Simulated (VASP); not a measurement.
Here is a VASP 6.6.1 calculation.

The input POSCAR:

```
TiAs
1.0
    3.6801875022      0.0000000000      0.0000000000
   -1.8400937511      3.1871358676      0.0000000000
    0.0000000000      0.0000000000      6.0236670400
As Ti
2 2
Direct
    0.3333333333      0.6666666667      0.2500000000
    0.6666666667      0.3333333333      0.7500000000
    0.0000000000      0.0000000000      0.0000000000
    0.0000000000      0.0000000000      0.5000000000
```

Contents of INCAR.step1:

```
  ALGO = Normal
  EDIFF = 1E-8
  EDIFFG = -0.002
  ENCUT = 600
  GGA = PE
  IBRION = 2
  ISIF = 3
  ISMEAR = -1
  LASPH = True
  LCHARG = False
  LREAL = False
  LWAVE = False
  NELM = 60
  NSW = 40
  PREC = Accurate
  SIGMA = 0.05
```

The input INCAR.step2:

```
  ALGO = Normal
  EDIFF = 1E-8
  ENCUT = 600
  GGA = PE
  IBRION = 6
  ISIF = 2
  ISMEAR = -1
  LASPH = True
  LCHARG = False
  LREAL = False
  LWAVE = False
  NELM = 60
  NFREE = 2
  NSW = 1
  POTIM = 0.015
  PREC = Accurate
  SIGMA = 0.05
```

KPOINTS

```
k-points
0
Gamma
  6 6 4
```

Potentials or basis: VASP PAW PBE potentials, release 64 (As, Ti_sv).

Launch:

```sh
$ cat potpaw_PBE.64/As/POTCAR potpaw_PBE.64/Ti_sv/POTCAR > POTCAR
$ cp INCAR.step1 INCAR
$ mpirun -np 1 vasp_std > vasp.out
$ cp CONTCAR POSCAR
$ cp INCAR.step2 INCAR
$ mpirun -np 1 vasp_std > vasp.out
```

**Question.** Predict the highest phonon frequency at Γ, LO-TO splitting left out.

**Answer.** 264 cm⁻¹.

**Question.** What does it give for the space group after relaxing (to 0.05 Å)?

**Answer.** P6_3/mmc (No. 194).

Phonon frequencies in cm⁻¹ (negative: imaginary):
| q point | frequencies |
| --- | --- |
| (0.000, 0.000, 0.000) | 0 0 0 184 184 215 228 228 248 251 264 264 |

The PBE phonon run behind this needed 5.1 min on one MPI rank of Intel Xeon 6975P-C (Granite Rapids). The host was shared with other jobs, which can slow a run.
